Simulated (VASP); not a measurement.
A run of VASP 6.6.1:

File INCAR:

```
  PREC = Accurate
  ENCUT = 520
  EDIFF = 1E-7
  ISMEAR = 0
  SIGMA = 0.1
  LREAL = F
  LASPH = T
  NELM = 100
  ALGO = Fast
  ISIF = 2
  LWAVE = F
  LCHARG = F
  GGA = PE
  NBANDS = 18
```

File KPOINTS:

```
regular mesh
0
Gamma
  12 12 12
```

File POSCAR:

```
TiAu
1.0
    3.1581371600     -0.0100223200      0.0024730400
   -0.0100223200      3.1581371600      0.0024730400
    0.0024730400      0.0024730400      3.1093271600
Ti Au
1 1
Direct
    0.5041643797      0.5041643797      0.4825269673
   -0.0041643797     -0.0041643797      0.0174730327
```

Potentials or basis: VASP PAW PBE potentials, release 64 (Ti_sv, Au).

Run with:

```bash
$ cat potpaw_PBE.64/Ti_sv/POTCAR potpaw_PBE.64/Au/POTCAR > POTCAR
$ mpirun -np 1 vasp_std > vasp.out
```

Hardware: 1 thread of Intel(R) Xeon(R) Platinum 8488C (Sapphire Rapids), on a shared host.

Q: How long does it take, and how much memory?

A: Run time: 4.5 min on 1 thread of Intel(R) Xeon(R) Platinum 8488C (Sapphire Rapids), on a shared host, peak memory 0.38 GiB. Counts: scf iterations 35, k points 476.
